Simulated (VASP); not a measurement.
**YBe13: electric field gradients with PBE**

The system is YBe13.

```
Y Be
1.0
     0.00000    5.10454    5.10454
     5.10454    0.00000    5.10454
     5.10454    5.10454    0.00000
Y Be
2 26
Direct
  0.75000 0.75000 0.75000
  0.25000 0.25000 0.25000
  0.00000 0.00000 0.00000
  0.50000 0.50000 0.50000
  0.28971 0.06259 0.71029
  0.71029 0.93741 0.28971
  0.06259 0.28971 0.93741
  0.93741 0.71029 0.06259
  0.78971 0.43741 0.21029
  0.21029 0.56259 0.78971
  0.43741 0.78971 0.56259
  0.56259 0.21029 0.43741
  0.71029 0.28971 0.06259
  0.28971 0.71029 0.93741
  0.93741 0.06259 0.28971
  0.06259 0.93741 0.71029
  0.21029 0.78971 0.43741
  0.78971 0.21029 0.56259
  0.56259 0.43741 0.78971
  0.43741 0.56259 0.21029
  0.06259 0.71029 0.28971
  0.93741 0.28971 0.71029
  0.28971 0.93741 0.06259
  0.71029 0.06259 0.93741
  0.43741 0.21029 0.78971
  0.56259 0.78971 0.21029
  0.78971 0.56259 0.43741
  0.21029 0.43741 0.56259
```

The cell comes from a database or a generator and needn't be the stable form of this composition.

* Program: VASP 6.6.1
* Task: electric field gradients
* Functional: PBE
* Potentials or basis: VASP PAW PBE potentials, release 64 (Y_sv, Be)
* Cutoff: 520 eV
* k mesh: 5 × 5 × 5
* Occupations: fermi-dirac, width 0.05 eV
* Spin: no spin polarisation
* Dipole correction: no
* Further INCAR settings: LREAL = Auto; ALGO = Fast; EDIFF = 1e-08; NBANDS = 57

```
Pressure               : -0.8 GPa
Largest force          : 0.038 eV/Å
Band gap on the k mesh : none (metal or under the smearing width)
```

Forces on the atoms (eV/Å):
```
Y    0.000  0.000  0.000
Y    0.000  0.000  0.000
Be   0.000  0.000  0.000
Be   0.000  0.000  0.000
Be  -0.014  0.000  0.035
Be   0.014  0.000 -0.035
Be   0.014  0.000  0.035
Be  -0.014  0.000 -0.035
Be  -0.035  0.000  0.014
Be   0.035  0.000 -0.014
Be   0.035  0.000  0.014
Be  -0.035  0.000 -0.014
Be   0.035 -0.014  0.000
Be  -0.035  0.014  0.000
Be   0.035  0.014  0.000
Be  -0.035 -0.014  0.000
Be   0.014 -0.035  0.000
Be  -0.014  0.035  0.000
Be   0.014  0.035  0.000
Be  -0.014 -0.035  0.000
Be   0.000  0.035 -0.014
Be   0.000 -0.035  0.014
Be   0.000  0.035  0.014
Be   0.000 -0.035 -0.014
Be   0.000  0.014 -0.035
Be   0.000 -0.014  0.035
Be   0.000  0.014  0.035
Be   0.000 -0.014 -0.035
```

Levels at points of the mesh, in eV from the Fermi level:
| k point | band 33 | band 34 | band 35 | band 36 | band 37 | band 38 | band 39 | band 40 | band 41 | band 42 |
| --- | --- | --- | --- | --- | --- | --- | --- | --- | --- | --- |
| (0.00, 0.00, 0.00) | -1.31 | -1.31 | 0.20 | 0.20 | 0.20 | 1.13 | 1.13 | 1.13 | 1.46 | 1.46 |

Electric field gradients, principal values (V/Å²):
```tsv
atom	Vxx	Vyy	Vzz
1 Y	0.000	0.000	0.000
2 Y	0.000	0.000	0.000
3 Be	0.000	0.000	0.000
4 Be	0.000	0.000	0.000
5 Be	-0.061	-1.604	1.665
6 Be	-0.061	-1.604	1.665
7 Be	-0.061	-1.604	1.665
8 Be	-0.061	-1.604	1.665
9 Be	-0.061	-1.604	1.665
10 Be	-0.061	-1.604	1.665
11 Be	-0.061	-1.604	1.665
12 Be	-0.061	-1.604	1.665
13 Be	-0.061	-1.604	1.665
14 Be	-0.061	-1.604	1.665
15 Be	-0.061	-1.604	1.665
16 Be	-0.061	-1.604	1.665
17 Be	-0.061	-1.604	1.665
18 Be	-0.061	-1.604	1.665
19 Be	-0.061	-1.604	1.665
20 Be	-0.061	-1.604	1.665
21 Be	-0.061	-1.604	1.665
22 Be	-0.061	-1.604	1.665
23 Be	-0.061	-1.604	1.665
24 Be	-0.061	-1.604	1.665
25 Be	-0.061	-1.604	1.665
26 Be	-0.061	-1.604	1.665
27 Be	-0.061	-1.604	1.665
28 Be	-0.061	-1.604	1.665
```

It took 14 min on 1 thread of Intel(R) Xeon(R) Platinum 8488C (Sapphire Rapids) (shared host), peak memory 0.43 GiB.
